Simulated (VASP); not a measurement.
# Ta2O5 (Pmm2) in VASP: notebook

Runs on Ta2O5. Level: r2SCAN. Tasks: single point.

Program: VASP 6.6.1. These are calculated values, not measurements. Logs are shortened: lines on timing, memory, paths and dates and some standing lists are left out, and cuts for length are marked.

## Step 1: The cell of the first run

The structure is orthorhombic, space group Pmm2 (No. 25). The conventional cell has a = 3.666 Å, b = 3.857 Å, c = 14.912 Å, α = 90.00°, β = 90.00°, γ = 90.00°. Ta (site symmetry mm2) has 4 O at 1.93 to 2.17 Å within 2.6 Å. Ta (site symmetry mm2) has 6 O at 1.93 to 2.17 Å within 2.6 Å. Ta (site symmetry mm2) has 6 O at 1.83 to 2.07 Å within 2.4 Å. Ta (site symmetry mm2) has 6 O at 1.83 to 2.07 Å within 2.4 Å. Within 2.6 Å of O (site symmetry mm2) lie 2 Ta at 1.93 Å. Within 2.6 Å of O (site symmetry mm2) lie 2 Ta at 1.93 Å. O (site symmetry mm2) has 3 Ta at 2.07 to 2.17 Å and 8 O at 2.76 to 2.90 Å within 3.0 Å. O (site symmetry mm2) has 3 Ta at 2.07 to 2.17 Å and 9 O at 2.32 to 2.90 Å within 3.0 Å.

## Step 2: Single point, r2SCAN (the distance across one plane changed)

Input file POSCAR:

```
Ta2O5
1.0
   -3.6656528721      0.0000000000      0.0000000000
    0.0000000000     -3.8573466781      0.0000000000
    0.0000000000      0.0000000000     14.9123754614
Ta O
4 10
Direct
    0.5000000000      0.0000000000      0.0388781559
    0.5000000000      0.0000000000      0.4718197585
    0.0000000000      0.0000000000      0.6882905598
    0.0000000000      0.0000000000      0.2553489572
    0.5000000000      0.5000000000      0.0388781559
    0.5000000000      0.5000000000      0.4718197585
    0.0000000000      0.0000000000      0.1166635431
    0.0000000000      0.0000000000      0.5496051456
    0.0000000000      0.5000000000      0.6882905598
    0.0000000000      0.5000000000      0.2553489572
    0.5000000000      0.0000000000      0.6882905598
    0.5000000000      0.0000000000      0.2553489572
    0.0000000000      0.0000000000      0.8269759740
    0.0000000000      0.0000000000      0.3940343714
```

Input file INCAR.step1:

```
SYSTEM = Ta2O5
PREC = Accurate
ENCUT = 520
ISMEAR = 0
SIGMA = 0.05
LREAL = .FALSE.
LASPH = .TRUE.
NELM = 80
NBANDS = 65
GGA = PE
ALGO = Normal
EDIFF = 1E-4
LWAVE = .TRUE.
LCHARG = .FALSE.
```

Input file INCAR.step2:

```
SYSTEM = Ta2O5
PREC = Accurate
ENCUT = 520
EDIFF = 1E-6
ISMEAR = 0
SIGMA = 0.05
LREAL = .FALSE.
LASPH = .TRUE.
NELM = 80
ALGO = Normal
ISIF = 2
LWAVE = .FALSE.
LCHARG = .FALSE.
METAGGA = R2SCAN
LMIXTAU = .TRUE.
NBANDS = 65
ISTART = 1
```

Input file KPOINTS:

```
Automatic mesh
0
G
  7 7 2
  0 0 0
```

Potentials or basis: VASP PAW PBE potentials, release 64 (Ta_pv, O).

On the command line:

```bash
$ cat potpaw_PBE.64/Ta_pv/POTCAR potpaw_PBE.64/O/POTCAR > POTCAR
$ cp INCAR.step1 INCAR
$ mpirun -np 1 vasp_std > vasp.out
$ cp INCAR.step2 INCAR
$ mpirun -np 1 vasp_std > vasp.out
```

OUTCAR:

```text
SYSTEM = Ta2O5
   PREC = Accurate
   ENCUT = 520
   EDIFF = 1E-6
   ISMEAR = 0
   LREAL = .FALSE.
   LASPH = .TRUE.
   NELM = 80
   ISIF = 2
   METAGGA = R2SCAN
   ISTART = 1

 ion  position               nearest neighbor table
   1  0.500  0.000  0.039-   5 1.93   5 1.93   7 2.17   7 2.17
   2  0.500  0.000  0.472-   6 1.93   6 1.93  14 2.17   8 2.17   8 2.17  14 2.17
   3  0.000  0.000  0.688-  11 1.83  11 1.83   9 1.93   9 1.93  13 2.07   8 2.07
   4  0.000  0.000  0.255-  12 1.83  12 1.83  10 1.93  10 1.93   7 2.07  14 2.07
   5  0.500  0.500  0.039-   1 1.93   1 1.93
   6  0.500  0.500  0.472-   2 1.93   2 1.93
   7  0.000  0.000  0.117-   4 2.07   1 2.17   1 2.17
   8  0.000  0.000  0.550-   3 2.07   2 2.17   2 2.17
   9  0.000  0.500  0.688-   3 1.93   3 1.93
  10  0.000  0.500  0.255-   4 1.93   4 1.93
  11  0.500  0.000  0.688-   3 1.83   3 1.83
  12  0.500  0.000  0.255-   4 1.83   4 1.83
  13  0.000  0.000  0.827-   3 2.07
  14  0.000  0.000  0.394-   4 2.07   2 2.17   2 2.17

  LATTYP: Found a simple orthorhombic cell.
 ALAT       =     3.6656528721
 B/A-ratio  =     1.0522945878
 C/A-ratio  =     4.0681362861

  Lattice vectors:

 A1 = (  -3.6656528721,   0.0000000000,   0.0000000000)
 A2 = (   0.0000000000,  -3.8573466781,   0.0000000000)
 A3 = (   0.0000000000,   0.0000000000,  14.9123754614)

Analysis of symmetry for initial positions (statically):
=====================================================================
 Subroutine PRICEL returns:
 Original cell was already a primitive cell.

 Routine SETGRP: Setting up the symmetry group for a
 simple orthorhombic supercell.

 Subroutine GETGRP returns: Found  4 space group operations
 (whereof  4 operations were pure point group operations)
 out of a pool of  8 trial point group operations.

The static configuration has the point symmetry C_2v.

Analysis of symmetry for dynamics (positions and initial velocities):
=====================================================================
 Subroutine PRICEL returns:
 Original cell was already a primitive cell.

 Routine SETGRP: Setting up the symmetry group for a
 simple orthorhombic supercell.

 Subroutine GETGRP returns: Found  4 space group operations
 (whereof  4 operations were pure point group operations)
 out of a pool of  8 trial point group operations.

The dynamic configuration has the point symmetry C_2v.

 Subroutine INISYM returns: Found  4 space group operations
 (whereof  4 operations are pure point group operations),
 and found     1 'primitive' translations

----------------------------------------------------------------------------------------

                                     Primitive cell

  volume of cell :     210.8564

  direct lattice vectors                    reciprocal lattice vectors
    -3.665652872  0.000000000  0.000000000    -0.272802700  0.000000000  0.000000000
     0.000000000 -3.857346678  0.000000000     0.000000000 -0.259245560  0.000000000
     0.000000000  0.000000000 14.912375461     0.000000000  0.000000000  0.067058397

  length of vectors
     3.665652872  3.857346678 14.912375461     0.272802700  0.259245560  0.067058397

  position of ions in fractional coordinates (direct lattice)
     0.500000000  0.000000000  0.038878156
     0.500000000  0.000000000  0.471819758
     0.000000000  0.000000000  0.688290560
     0.000000000  0.000000000  0.255348957
     0.500000000  0.500000000  0.038878156
     0.500000000  0.500000000  0.471819758
     0.000000000  0.000000000  0.116663543
     0.000000000  0.000000000  0.549605146
     0.000000000  0.500000000  0.688290560
     0.000000000  0.500000000  0.255348957
     0.500000000  0.000000000  0.688290560
     0.500000000  0.000000000  0.255348957
     0.000000000  0.000000000  0.826975974
     0.000000000  0.000000000  0.394034371

  ion indices of the primitive-cell ions
   primitive index   ion index
                 1           1
                 2           2
                 3           3
                 4           4
                 5           5
                 6           6
                 7           7
                 8           8
                 9           9
                10          10
                11          11
                12          12
                13          13
                14          14

----------------------------------------------------------------------------------------

 KPOINTS: Automatic mesh

Automatic generation of k-mesh.
 Grid dimensions read from file:
 generate k-points for:    7    7    2

 Generating k-lattice:

  Cartesian coordinates                     Fractional coordinates (reciprocal lattice)
    -0.038971814  0.000000000  0.000000000     0.142857143  0.000000000  0.000000000
     0.000000000 -0.037035080  0.000000000     0.000000000  0.142857143  0.000000000
     0.000000000  0.000000000  0.033529199     0.000000000  0.000000000  0.500000000

  Length of vectors
     0.038971814  0.037035080  0.033529199

  Shift w.r.t. Gamma in fractional coordinates (k-lattice)
     0.000000000  0.000000000  0.000000000

 Subroutine IBZKPT returns following result:
 ===========================================

 Found     32 irreducible k-points:

 Following reciprocal coordinates:
            Coordinates               Weight
  0.000000  0.000000  0.000000      1.000000
  0.142857  0.000000  0.000000      2.000000
  0.285714  0.000000  0.000000      2.000000
  0.428571  0.000000  0.000000      2.000000
  0.000000  0.142857  0.000000      2.000000
  0.142857  0.142857  0.000000      4.000000
[... 16 lines left out ...]
  0.285714  0.142857  0.500000      4.000000
  0.428571  0.142857  0.500000      4.000000
 [... further k-points ...]
   k-points           NKPTS =     32   k-points in BZ     NKDIM =     32   number of bands    NBANDS=     65
   number of dos      NEDOS =    301   number of ions     NIONS =     14
   total plane-waves  NPLWV =  94080
   dimension x,y,z NGX =    28 NGY =   30 NGZ =  112
   dimension x,y,z NGXF=    56 NGYF=   60 NGZF=  224
   ions per type =               4  10
   NGX,Y,Z   is equivalent  to a cutoff of  12.70, 12.93, 12.49 a.u.
   NGXF,Y,Z  is equivalent  to a cutoff of  25.40, 25.86, 24.97 a.u.
 SYSTEM =  Ta2O5
   PREC   = accura    normal or accurate (medium, high low for compatibility)
   ISTART =      1    job   : 0-new  1-cont  2-samecut
   ICHARG =      0    charge: 1-file 2-atom 10-const
   ISPIN  =      1    spin polarized calculation?
   LNONCOLLINEAR =      F non collinear calculations
   LSORBIT =      F    spin-orbit coupling
   LASPH  =      T    aspherical Exc in radial PAW
   ENCUT  =  520.0 eV  38.22 Ry    6.18 a.u.   6.82  7.17 27.73*2*pi/ulx,y,z
   NELM   =     80;   NELMIN=  2; NELMDL=  0     # of ELM steps
   EDIFF  = 0.1E-05   stopping-criterion for ELM
   LREAL  =      F    real-space projection
   EDIFFG = 0.1E-04   stopping-criterion for IOM
   NSW    =      0    number of steps for IOM
   IBRION =     -1    ionic relax: 0-MD 1-quasi-New 2-CG
   NFREE  =      0    steps in history (QN), initial steepest desc. (CG)
   ISIF   =      2    stress and relaxation
   ISYM   =      2    0-nonsym 1-usesym 2-fastsym
   POTIM  = 0.5000    time-step for ionic-motion
   TEBEG  =    0.0;   TEEND  =   0.0 temperature during run
   PSTRESS=    0.0 pullay stress
   NELECT =     104.0000    total number of electrons
   NUPDOWN=      -1.0000    fix difference up-down
   EMIN   =  10.00;   EMAX   =-10.00  energy-range for DOS
   EFERMI =   0.00;   METHOD = LEGACY
   ISMEAR =     0;   SIGMA  =   0.05  broadening in eV -4-tet -1-fermi 0-gaus
   EFERMI_NEDOS =   21; number of points for ismear=-14 and -15
   IALGO  =     38    algorithm
   IMIX   =      4    mixing-type and parameters
     AMIX     =   0.40;   BMIX     =  1.00
     AMIX_MAG =   1.60;   BMIX_MAG =  1.00
  volume/ion in A,a.u.               =      15.06       101.64
  Fermi-wavevector in a.u.,A,eV,Ry     =   1.293472  2.444307 22.763493  1.673070
  Thomas-Fermi vector in A             =   2.425115
   LORBIT       =      0    0 simple, 1 ext, 2 COOP (PROOUT), +10 PAW based schemes
   METAGGA = R2SCAN    functional components
   LHFCALC =     F    Hartree Fock is set to
   AEXX    =    0.0000 exact exchange contribution
   IVDW    =     0    specifies the selected vdW correction
   LEPSILON=     F    determine dielectric tensor
   LRPA    =     F    only Hartree local field effects (RPA)
 non-spin polarized calculation
 Gauss-broadening in eV      SIGMA  =   0.05
  energy-cutoff  :      520.00
  volume of cell :      210.86
 maximum number of plane-waves:      5707
 NGX is ok and might be reduce to    28
   NGX = 13   NGY = 15   NGZ = 55

 number of electron     104.0000022 magnetization

 Free energy of the ion-electron system (eV)
  ---------------------------------------------------
  ext. energy  EPLUGINS =         0.00000000
  ---------------------------------------------------
  free energy    TOTEN  =      -285.96946894 eV

  energy without entropy =     -285.94787170  energy(sigma->0) =     -285.95867032

 E-fermi :   1.2632     XC(G=0): -10.1846

 val. band max:        1.2614345190   @ k =   0.1429   0.0000   0.5000
 cond. band min:       1.2634045888   @ k =   0.4286   0.4286   0.5000
 fundamental gap:      0.0019700698
 Fermi energy:         1.2631972494

 k-point     1 :       0.0000    0.0000    0.0000
  band No.  band energies     occupation
      1     -37.0843      2.00000
      2     -37.0777      2.00000
      3     -37.0612      2.00000
      4     -36.9468      2.00000
      5     -36.6587      2.00000
      6     -36.5220      2.00000
[... 1597 lines left out ...]
     63       6.1315      0.00000
     64       6.7178      0.00000

 [... further k-points ...]

 [bands above 64 left out]

------------------------ aborting loop because EDIFF is reached ----------------------------------------

  FORCE on cell =-STRESS in cart. coord.  units (eV):
  Direction    XX          YY          ZZ          XY          YZ          ZX
  --------------------------------------------------------------------------------------
  -------------------------------------------------------------------------------------
  Total        9.9905671      2.6998380    -13.0901225      0.0000000      0.0000000      0.0000000
  in kB       75.9126034     20.5145240    -99.4643516      0.0000000      0.0000000      0.0000000
  external PRESSURE =      -1.0124081 kB  Pullay stress =       0.0000000 kB

 VOLUME and BASIS-vectors are now :
 -----------------------------------------------------------------------------
  energy-cutoff  :      520.00
  volume of cell :      210.86
      direct lattice vectors                 reciprocal lattice vectors
    -3.665652872  0.000000000  0.000000000    -0.272802700  0.000000000  0.000000000
     0.000000000 -3.857346678  0.000000000     0.000000000 -0.259245560  0.000000000
     0.000000000  0.000000000 14.912375461     0.000000000  0.000000000  0.067058397

 POSITION                                       TOTAL-FORCE (eV/Angst)
 -----------------------------------------------------------------------------------
     -1.83283      0.00000      0.57977         0.000000      0.000000      2.295847
     -1.83283      0.00000      7.03595         0.000000      0.000000      1.227578
      0.00000      0.00000     10.26405         0.000000      0.000000      4.053590
      0.00000      0.00000      3.80786         0.000000      0.000000      1.839515
     -1.83283     -1.92867      0.57977         0.000000      0.000000     -0.734134
     -1.83283     -1.92867      7.03595         0.000000      0.000000     -0.213497
      0.00000      0.00000      1.73973         0.000000      0.000000     -4.266606
      0.00000      0.00000      8.19592         0.000000      0.000000     -0.962438
      0.00000     -1.92867     10.26405         0.000000      0.000000     -0.435352
      0.00000     -1.92867      3.80786         0.000000      0.000000     -0.335482
     -1.83283      0.00000     10.26405         0.000000      0.000000     -1.139978
     -1.83283      0.00000      3.80786         0.000000      0.000000     -0.227396
      0.00000      0.00000     12.33218         0.000000      0.000000     -0.138490
      0.00000      0.00000      5.87599         0.000000      0.000000     -0.963156
 -----------------------------------------------------------------------------------
    total drift:                               -0.000000     -0.000000     -0.010346

  FREE ENERGIE OF THE ION-ELECTRON SYSTEM (eV)
  ---------------------------------------------------
  free  energy   TOTEN  =      -285.9694689355 eV

  energy  without entropy=     -285.9478716986  energy(sigma->0) =     -285.95867032
```

It took 68 min on 1 thread of Oxide Virtual Turin-like, shared host; peak memory 0.5 GiB.

What came out:

```
Free energy            : -285.9695 eV
Pressure               : -0.1 GPa
Largest force          : 4.267 eV/Å
Band gap on the k mesh : zero (bands 52 and 53 overlap by 0.15 eV)
```

Forces in eV/Å, atoms in the order of the input:
```
Ta   0.000  0.000  2.296
Ta   0.000  0.000  1.228
Ta   0.000  0.000  4.054
Ta   0.000  0.000  1.840
O    0.000  0.000 -0.734
O    0.000  0.000 -0.213
O    0.000  0.000 -4.267
O    0.000  0.000 -0.962
O    0.000  0.000 -0.435
O    0.000  0.000 -0.335
O    0.000  0.000 -1.140
O    0.000  0.000 -0.227
O    0.000  0.000 -0.138
O    0.000  0.000 -0.963
```

Caveat: the cell differs from its parent crystal (the distance across one plane changed); the stress differs along the axes, from -10 to 8 GPa; the PAW data sets were made with another functional, which shifts forces and pressure a little; spin-orbit coupling is left out, which moves the levels of the heavy elements.

## Step 3: Single point, r2SCAN (the distance across one plane changed)

Input file POSCAR:

```
Ta2O5
1.0
   -3.6656528721      0.0000000000      0.0000000000
    0.0000000000     -3.8573466781      0.0000000000
    0.0000000000      0.0000000000     15.9123754614
Ta O
4 10
Direct
    0.5000000000      0.0000000000      0.0364348905
    0.5000000000      0.0000000000      0.4421686382
    0.0000000000      0.0000000000      0.6450355121
    0.0000000000      0.0000000000      0.2393017644
    0.5000000000      0.5000000000      0.0364348905
    0.5000000000      0.5000000000      0.4421686382
    0.0000000000      0.0000000000      0.1093319197
    0.0000000000      0.0000000000      0.5150656674
    0.0000000000      0.5000000000      0.6450355121
    0.0000000000      0.5000000000      0.2393017644
    0.5000000000      0.0000000000      0.6450355121
    0.5000000000      0.0000000000      0.2393017644
    0.0000000000      0.0000000000      0.7750053567
    0.0000000000      0.0000000000      0.3692716090
```

Input file INCAR.step1:

```
SYSTEM = Ta2O5
  PREC = Accurate
  ENCUT = 520
  ISMEAR = 0
  SIGMA = 0.05
  LREAL = .False.
  LASPH = .True.
  NELM = 60
  NBANDS = 65
  GGA = PE
  ALGO = Normal
  EDIFF = 1E-4
  LWAVE = .True.
  LCHARG = .False.
```

Input file INCAR.step2:

```
SYSTEM = Ta2O5
  PREC = Accurate
  ENCUT = 520
  EDIFF = 1E-6
  ISMEAR = 0
  SIGMA = 0.05
  LREAL = .False.
  LASPH = .True.
  NELM = 60
  ALGO = Normal
  ISIF = 2
  LWAVE = .False.
  LCHARG = .False.
  METAGGA = R2SCAN
  LMIXTAU = .True.
  NBANDS = 65
  ISTART = 1
```

Input file KPOINTS:

```
regular mesh
0
Gamma
  7 7 2
  0 0 0
```

Potentials or basis: VASP PAW PBE potentials, release 64 (Ta_pv, O).

On the command line:

```bash
$ cat potpaw_PBE.64/Ta_pv/POTCAR potpaw_PBE.64/O/POTCAR > POTCAR
$ cp INCAR.step1 INCAR
$ mpirun -np 1 vasp_std > vasp.out
$ cp INCAR.step2 INCAR
$ mpirun -np 1 vasp_std > vasp.out
```

Run time: 39 min. Hardware: 1 thread of Oxide Virtual Turin-like, shared host; peak memory 0.52 GiB.

Results (log left out):

- Free energy: -284.9558 eV
- Pressure: 1.2 GPa
- Largest force: 4.367 eV/Å
- Band gap on the k mesh: zero (bands 52 and 53 overlap by 0.25 eV)

Forces in eV/Å, atoms in the order of the input:
```
Ta   0.000  0.000  3.878
Ta   0.000  0.000  1.113
Ta   0.000  0.000  4.324
Ta   0.000  0.000  1.845
O    0.000  0.000 -0.833
O    0.000  0.000 -0.176
O    0.000  0.000 -4.367
O    0.000  0.000 -0.997
O    0.000  0.000 -0.196
O    0.000  0.000 -0.343
O    0.000  0.000 -1.196
O    0.000  0.000 -0.133
O    0.000  0.000 -1.957
O    0.000  0.000 -0.962
```

Stress tensor (GPa, compression positive):
```
 7.72  0.00  0.00
 0.00  2.44  0.00
 0.00  0.00 -6.45
```

Levels at points of the mesh, in eV from the Fermi level:
```
           k point  band 48  band 49  band 50  band 51  band 52  band 53  band 54  band 55  band 56  band 57
(0.00, 0.00, 0.00)    -0.87    -0.86    -0.59    -0.33    -0.27    -0.21     0.43     0.55     1.03     1.21
(0.00, 0.00, 0.50)    -0.92    -0.87    -0.59    -0.33    -0.24    -0.21     0.43     0.55     1.05     1.21
```

Caveat: the cell differs from its parent crystal (the distance across one plane changed); the stress differs along the axes, from -6 to 8 GPa; the PAW data sets were made with another functional, which shifts forces and pressure a little; spin-orbit coupling is left out, which moves the levels of the heavy elements.
